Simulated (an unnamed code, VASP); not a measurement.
# CoS2: VASP beside the unnamed code

Wanted: the spread between two codes on one cell, functional and k mesh. Of the first pair: The structure shown is the start of the unnamed-code relaxation below; VASP solves that cell, so the two are compared at the walk's first step.

Main program and level: unnamed code; plane waves, with VASP 6.6.1 beside it; PBEsol with D3(BJ).

## Step 1: Starting point

The cell holds 6 atoms: 4 S and 2 Co. Its edges and angles: a = 3.210 Å, b = 3.210 Å, c = 24.639 Å, α = 90.0°, β = 90.0°, γ = 120.0°. It derives from CoS2. As first built, before any earlier steps moved the atoms or strained the cell (in the runner's words): kind sheets cut from a layered crystal; sheets 2. Vacuum lies along c.

## Step 2: unnamed code: relaxation, PBEsol with D3(BJ)

The unnamed code runs on its default PAW (the set named soft_2) files.

The two programs are compared at the cell with which this relaxation starts, whose forces are those of its first step.

Input file input.yaml:

```yaml
crystal:
  lattice:
    - [3.209726108, 0.0, 0.0]
    - [-1.604863054, 2.779704349, 0.0]
    - [0.0, 0.0, 24.638860708]
  atoms:
    - { symbol: S, position: [0.666666667, 0.333333333, 0.695602809] }
    - { symbol: Co, position: [0.333333333, 0.666666667, 0.644083886], spin: 2.0 }
    - { symbol: S, position: [0.0, 0.0, 0.592564964] }
    - { symbol: S, position: [0.0, 0.0, 0.407435036] }
    - { symbol: Co, position: [0.666666667, 0.333333333, 0.355916114], spin: 2.0 }
    - { symbol: S, position: [0.333333333, 0.666666667, 0.304397191] }
magnetization:
  spin_polarized: true
kpoints:
  mp_grid: { grid: [12, 12, 1] }
scf:
  occupations: { method: fermi_dirac, width: 0.05 }
  n_extra_bands: 8
hamiltonian:
  xc: pbesol
  pseudopotentials: { kind: paw }
  dispersion: d3bj
output:
  forces: true
  write_potential: true
  volumetric_format: []
relax:
  f_tol: 0.03
  max_steps: 45
  cell: { fix: [c, alpha, beta] }
```

Command:

```sh
> dft run input.yaml --threads 2 --pin off --max-ram 6144MiB --backend cpu --events-out ev --progress --plain --runs-dir out
```

Numbers of over 12 decimals in the logs are rounded to 6 here.

What it wrote:

```text
Warning: the band count 37 (scf.n_extra_bands) hosts the net moment |M| = 4.0000 μB (N_el = 58) but caps the reachable moment at 2·n_bands − N_el = 16.0000 μB, below the 38 bands that the automatic rule leaves for it — a moment growing past the seed, or the majority channel's smearing tail, pins there with fewer empty majority states than that count leaves; raise or omit scf.n_extra_bands unless the cap is intended
scf.n_extra_bands = 8 over 29 filled bands (N_el = 58.0): the run solves 37 bands
Engine: dft, aarch64-unknown-linux-gnu
Pseudopotentials: kind: paw
Pseudopotential: S, paw, valence charge 6, recommended cutoff 420 eV (normal), S.paw
Pseudopotential: Co, paw, valence charge 17, recommended cutoff 420 eV (normal), Co.paw
Functional definition: PBEsol
  exchange = pbesol_x
  correlation = pbesol_c
Crystal: 6 atoms, lattice volume = 219.830 Å³
Basis set: ecut = 420 eV, 4355 PW (Γ), exchange–correlation on 48×48×360 points (8 copies of the dense FFT grid, shifted against one another)
Bands: 37, of which v1, the nominal top of the filled ones, is band 29 counted from 1 (28 counted from 0)
Symmetry: 12 space group operations
Space group: P-3m1 (ITA 164), of the structure as read, at distance tolerance 6.0e-5 Å
Magnetic group: BNS 164.85 (UNI 1315), of the structure as read, at distance tolerance 6.0e-5 Å
k-points: 19 of 144
Non-local potential: S, projectors of the file, l = 0: 2, l = 1: 2, l = 2: 2
Non-local potential: Co, projectors of the file, l = 0: 3, l = 1: 2, l = 2: 3, l = 3: 1
PAW form: soft (Blöchl's): semilocal exchange-correlation on the pseudo side does not see the compensation charge
PAW frozen core: S, regenerated for the run's functional, and the local potential with it (the file was generated under x = pbe(κ = 0.804, μ = 0.219515), c = pbe(β = 0.066725))
PAW frozen core: Co, regenerated for the run's functional, and the local potential with it (the file was generated under x = pbe(κ = 0.804, μ = 0.219515), c = pbe(β = 0.066725))
PAW one-centre angular grid: S, 110 points (default); XC on 64 Gauss nodes
PAW one-centre angular grid: Co, 590 points (default); XC on 64 Gauss nodes
Initial density: superposition of atomic densities (neutral atoms: chi_scale 0, normalization atom)
Starting moments: Σ|m| = 4 μB on 2 of 6 sites
Initial wavefunctions: pseudopotential atomic-orbital guess
Functional: x = pbesol(κ = 0.804, μ = 0.123457), c = pbesol(β = 0.046)
SCF iter   1: F=—  HF=-13727.087194 eV  |F-HF|=—  |Δ(HF+E_count)|=         —  Δρ=4.24e-2 (↑4.24e-2 ↓1.68e-2)  dr2=3.60e0  dr2_m=6.37e-1  M=2.588 μB ∫|m|=3.255 μB  β_m=0.30  ethr=3.10e-3  ⟨swp⟩=11.7  Hψ=7974  notcnv=0
Mixer restart at iter 1: flushing history
preconditioner: auto → LDOS  [metal: Δε(μ)=0.009 eV  Ē_g=8.438 eV  σ=0.050 eV  W_gap=0.05  n_scr=16 (ndim 8)  ℏωp=16.2 eV  f_vac=0.520  D(μ)=10.82/eV (n_scr^D=112)]
spin=Collinear: LDOS preconditioning applied to the charge; magnetization (m = ρ↑ − ρ↓) channel mixes plain (no charge-response kernel on spin).
SCF iter   2: F=—  HF=-13727.149824 eV  |F-HF|=—  |Δ(HF+E_count)|=   6.26e-2  Δρ=3.58e-2 (↑3.58e-2 ↓1.16e-2)  dr2=1.77e0  dr2_m=7.22e-1  M=2.301 μB ∫|m|=2.971 μB  β_m=0.64  ethr=3.10e-3  ⟨swp⟩=2.5  Hψ=1978  notcnv=0  defer=58
SCF iter   3: F=—  HF=-13728.231837 eV  |F-HF|=—  |Δ(HF+E_count)|=    1.08e0  Δρ=1.81e-2 (↑1.81e-2 ↓1.26e-2)  dr2=6.39e-2  dr2_m=4.65e-1  M=1.609 μB ∫|m|=1.892 μB  β_m=0.82  ethr=3.05e-3  ⟨swp⟩=3.2  Hψ=2234  notcnv=0  defer=58
SCF iter   4: F=—  HF=-13728.664496 eV  |F-HF|=—  |Δ(HF+E_count)|=         —  Δρ=2.45e-2 (↑9.90e-3 ↓2.45e-2)  dr2=3.32e-1  dr2_m=5.86e-1  M=0.794 μB ∫|m|=0.858 μB  β_m=0.82  ethr=1.10e-4  ⟨swp⟩=3.6  Hψ=3343  notcnv=0  defer=68
SCF iter   5: F=—  HF=-13728.557167 eV  |F-HF|=—  |Δ(HF+E_count)|=   1.07e-1  Δρ=2.82e-3 (↑2.82e-3 ↓2.62e-3)  dr2=2.10e-2  dr2_m=8.65e-3  M=0.663 μB ∫|m|=0.681 μB  β_m=0.85  ethr=1.10e-4  ⟨swp⟩=2.8  Hψ=2880  notcnv=0  defer=69
SCF iter   6: F=—  HF=-13728.575228 eV  |F-HF|=—  |Δ(HF+E_count)|=   1.81e-2  Δρ=1.85e-3 (↑6.56e-4 ↓1.85e-3)  dr2=7.61e-3  dr2_m=1.37e-3  M=0.541 μB ∫|m|=0.553 μB  β_m=0.76  ethr=3.63e-5  ⟨swp⟩=2.5  Hψ=2639  notcnv=0  defer=89
SCF iter   7: F=—  HF=-13728.575498 eV  |F-HF|=—  |Δ(HF+E_count)|=   2.70e-4  Δρ=6.67e-4 (↑6.67e-4 ↓3.02e-4)  dr2=5.63e-4  dr2_m=2.70e-4  M=0.533 μB ∫|m|=0.544 μB  β_m=0.83  ethr=1.31e-5  ⟨swp⟩=2.4  Hψ=2244  notcnv=0  defer=89
SCF iter   8: F=—  HF=-13728.576436 eV  |F-HF|=—  |Δ(HF+E_count)|=   9.38e-4  Δρ=5.29e-4 (↑3.48e-4 ↓5.29e-4)  dr2=7.60e-5  dr2_m=3.78e-4  M=0.486 μB ∫|m|=0.495 μB  β_m=0.92  ethr=9.70e-7  ⟨swp⟩=2.8  Hψ=2684  notcnv=0  defer=89
SCF iter   9: F=—  HF=-13728.576511 eV  |F-HF|=—  |Δ(HF+E_count)|=   7.46e-5  Δρ=1.25e-4 (↑1.25e-4 ↓8.08e-5)  dr2=1.24e-5  dr2_m=1.91e-5  M=0.432 μB ∫|m|=0.439 μB  β_m=0.96  ethr=1.31e-7  ⟨swp⟩=2.2  Hψ=2494  notcnv=0  defer=89
[...]
SCF 16 converged in 10 iterations: F = -13729.500653 eV  dr2 = 4.36e-9
[...]
SCF iter   4: F=—  HF=-13729.500653 eV  |F-HF|=—  |Δ(HF+E_count)|=   8.59e-5  Δρ=2.58e-6 (↑2.58e-6 ↓2.57e-6)  dr2=1.06e-7  dr2_m=1.80e-13  M=-0.000 μB ∫|m|=0.000 μB  β_m=0.28  ethr=1.61e-10  ⟨swp⟩=2.8  Hψ=2304  notcnv=0
SCF iter   5: F=—  HF=-13729.500671 eV  |F-HF|=—  |Δ(HF+E_count)|=   1.82e-5  Δρ=7.95e-7 (↑7.95e-7 ↓7.94e-7)  dr2=3.43e-9  dr2_m=1.16e-13  M=-0.000 μB ∫|m|=0.000 μB  β_m=0.34  ethr=1.61e-10  ⟨swp⟩=2.4  Hψ=1820  notcnv=0
SCF iter   6: F=—  HF=-13729.500683 eV  |F-HF|=—  |Δ(HF+E_count)|=   1.24e-5  Δρ=3.19e-7 (↑3.13e-7 ↓3.19e-7)  dr2=3.21e-10  dr2_m=6.77e-14  M=-0.000 μB ∫|m|=0.000 μB  β_m=0.64  ethr=5.91e-12  ⟨swp⟩=3.4  Hψ=2876  notcnv=0
SCF iter   7: F=—  HF=-13729.500684 eV  |F-HF|=—  |Δ(HF+E_count)|=   8.76e-7  Δρ=8.24e-8 (↑8.24e-8 ↓8.22e-8)  dr2=8.69e-11  dr2_m=1.72e-14  M=-0.000 μB ∫|m|=0.000 μB  β_m=0.54  ethr=1.00e-12  ⟨swp⟩=3.0  Hψ=2492  notcnv=0
SCF iter   8: F=—  HF=-13729.500684 eV  |F-HF|=—  |Δ(HF+E_count)|=   9.98e-8  Δρ=3.22e-8 (↑3.22e-8 ↓3.22e-8)  dr2=1.13e-11  dr2_m=7.52e-15  M=-0.000 μB ∫|m|=0.000 μB  β_m=0.65  ethr=1.00e-12  ⟨swp⟩=1.7  Hψ=1530  notcnv=0
SCF iter   9: F=—  HF=-13729.500684 eV  |F-HF|=—  |Δ(HF+E_count)|=   1.79e-8  Δρ=2.49e-8 (↑2.33e-8 ↓2.49e-8)  dr2=7.75e-12  dr2_m=1.92e-15  M=-0.000 μB ∫|m|=0.000 μB  β_m=0.82  ethr=1.00e-12  ⟨swp⟩=1.3  Hψ=1444  notcnv=0
SCF iter  10: F=-13729.500684 eV  HF=-13729.500684 eV  |F-HF|=1.05e-9  |Δ(HF+E_count)|=   2.55e-9  Δρ=1.75e-8 (↑1.75e-8 ↓1.72e-8)  dr2=2.60e-12  dr2_m=6.67e-17  M=-0.000 μB ∫|m|=0.000 μB  ethr=1.00e-12  ⟨swp⟩=7.2  Hψ=7772  notcnv=0
the starting moments were not kept: the SCF closed with an absolute magnetisation of 1.0e-8 μB, where they sum to 4 μB in size (2 sites). That is at most 0.1 of that sum. Measured as dr2_m measures the in/out step, that magnetisation stands 3.6e-17 eV from none, at or under the dr2_threshold of 6.0e-11 eV: it is no larger than a step whose dr2_m would equal this threshold.
SCF 17 converged in 10 iterations: F = -13729.500684 eV  dr2 = 2.60e-12
relax step  17: F+E_penalty+E_count = -13729.50068449 eV  Δ(F+E_penalty+E_count) = -3.180e-5 eV  max|allowed force component| = 2.059e-3 eV/Å  Δτ_max = 0.0000 Å  P = -0.004 GPa  Ω = 239.614 Å³  fix = [c, alpha, beta]  reactions: c -0.010 GPa  stress off target by 1.23e-3 GPa on what of the cell is left free  SCF on the basis re-selected at this cell (its energy is not comparable with the rows above)  (10 SCF iters)
basis re-selected at this cell: Δ(F+E_penalty+E_count) = -3.180e-5 eV, ΔP = -0.000 GPa vs the last step (what re-selecting the basis moved, of the pressure what is left beyond the Pulay correction that the steps carried, after the strain that the cell walked since its last selection, with what the two solves' SCF thresholds leave and, on support functions, any second-order correction that the steps lacked; it is no m [...]
SCF converged after 10 iterations
Magnetization: -0.0000 μB (29.0000 up, 29.0000 down)
Absolute magnetization: 0.0000 μB (∫|ρ↑−ρ↓|, with the PAW one-centre terms)
Spin contamination: 0.0000 ħ² per cell (⟨S²⟩ above its minimum at these occupations)
Per-site moments (μB) at R_I (Å): [(1.3634235786287745e-9, 0.937095), (-2.4350873778535925e-9, 0.886446), (2.889423296387336e-10, 0.883817), (2.889423359829382e-10, 0.883817), (-2.4350873472163798e-9, 0.886446), (1.3634236106162578e-9, 0.937095)]
Free energy (F): -13729.500684 eV
Harris-Foulkes:  -13729.500684 eV  (|F-HF|=1.05e-9)
Internal energy: -13729.499798 eV  (E = F + TS)
E sigma→0 (E₀):  -13729.500241 eV
Entropy (-TS):   -0.000887 eV (-0.148 meV/atom)
Fermi energy:    0.382832 eV
--- Per-component energies (eV) ---
  E_band       = -1285.144620
  E_kinetic    = 1346.749850
  E_local      = -69414.317155  (includes V_loc(G=0)·N_el)
  E_nonlocal   = 1024.322841
  E_hartree    = 33757.169760
  E_xc         = -703.996345
  E_vxc        = -763.971940  (∫ρ·V_xc dr)
  E_paw        = -5300.679992  (= ΣΔE_a)
  E_vpaw       = -992.267561  (= ΣTr[D̂ρ^β])
  E_aug_tail   = 0.000092  (compensation charges beyond the density's cutoff)
  E_ewald      = 25562.065915
  E_disp       = -1.439400  (pairwise vdW)
  E_core_change = 0.624636  (= ΣΔE_core)
  E_smearing   = -0.000887  (= −TS)
  E_closure    = -0.000000  (closes the sum)
  Σ components = -13729.500684   (vs F -13729.500684, Δ=0.00e0)
--- Forces (eV/Å), atoms counted from 1 ---
  atom   1  S     -0.00000000     0.00000000    -0.00205949
  atom   2  Co    -0.00000000    -0.00000000     0.00066198
  atom   3  S      0.00000000     0.00000000     0.00079068
  atom   4  S     -0.00000000    -0.00000000    -0.00079068
  atom   5  Co    -0.00000000     0.00000000    -0.00066198
  atom   6  S      0.00000000    -0.00000000     0.00205949
  max |Σ_I F_I| component: 1.16e-18 eV/Å
--- Stress (GPa, compression-positive) ---
       -0.001230       0.000000       0.000000
        0.000000      -0.001230      -0.000000
       -0.000000      -0.000000      -0.010386
  P = ⅓ Tr σ = -0.0043 GPa (-0.043 kbar)
--- Band table (eV; the first three rows and the last of 38) ---
  k-point 0 ↑: bands = [... 25 lower, -0.6112, -0.5151, 0.1739, 0.1739, 2.1606, 2.1606, 2.3547, 2.9906, ... 4 higher]
  k-point 1 ↑: bands = [... 25 lower, -0.5704, -0.3770, -0.0543, 0.1536, 1.6748, 2.0648, 2.3787, 2.9004, ... 4 higher]
  k-point 2 ↑: bands = [... 25 lower, -0.5694, -0.2977, -0.1848, 0.0247, 1.0636, 1.8919, 1.9565, 2.7781, ... 4 higher]
  k-point 18 ↓: bands = [... 25 lower, -1.3545, -0.7409, -0.6787, -0.6787, 0.6071, 1.2716, 1.7992, 1.7992, ... 4 higher]
--- Relaxed structure (15 steps of the walk, 14 accepted, 2 SCFs on fresh bases) ---
  F+E_penalty+E_count = -13729.50068449 eV   max|allowed force component| = 2.059e-3 eV/Å   (the final SCF, on the basis selected at the relaxed cell)
  cell:  # Å, volume = 239.6135 Å³
    - [3.351043, 0.0, 0]
    - [-1.675522, 2.902089, 0]
    - [0, 0, 24.638860708]
  atoms:
    - { symbol: S, position: [0.666667, 0.333333, 0.629766] }
    - { symbol: Co, position: [0.333333, 0.666667, 0.581442] }
    - { symbol: S, position: [0, 0, 0.543480] }
    - { symbol: S, position: [0, 0, 0.456520] }
    - { symbol: Co, position: [0.666667, 0.333333, 0.418558] }
    - { symbol: S, position: [0.333333, 0.666667, 0.370234] }
```

The job ended after 4.5 min (2 threads of Arm Neoverse V1, shared host; peak memory 0.62 GiB).

The column dr2 measures how far the density is from self-consistency, as an energy; F and HF (Harris–Foulkes) agree once it is small.

(Continued in part 2 of 2.)

[Lines on the potential files, build, host, timing and source positions are cut from VASP's logs without a mark.]

[Logs are printed without paths, hosts, clocks, repeated set-up lines and the standing remarks that a program may print on its own settings, such as how far it seeks lower states.]

[Hosts, paths, dates, database ids (printed as entryN), source tags and the programs' standing remarks are cut or masked in the printed files.]

[VASP runs that did not converge can be left out without a line of their own.]
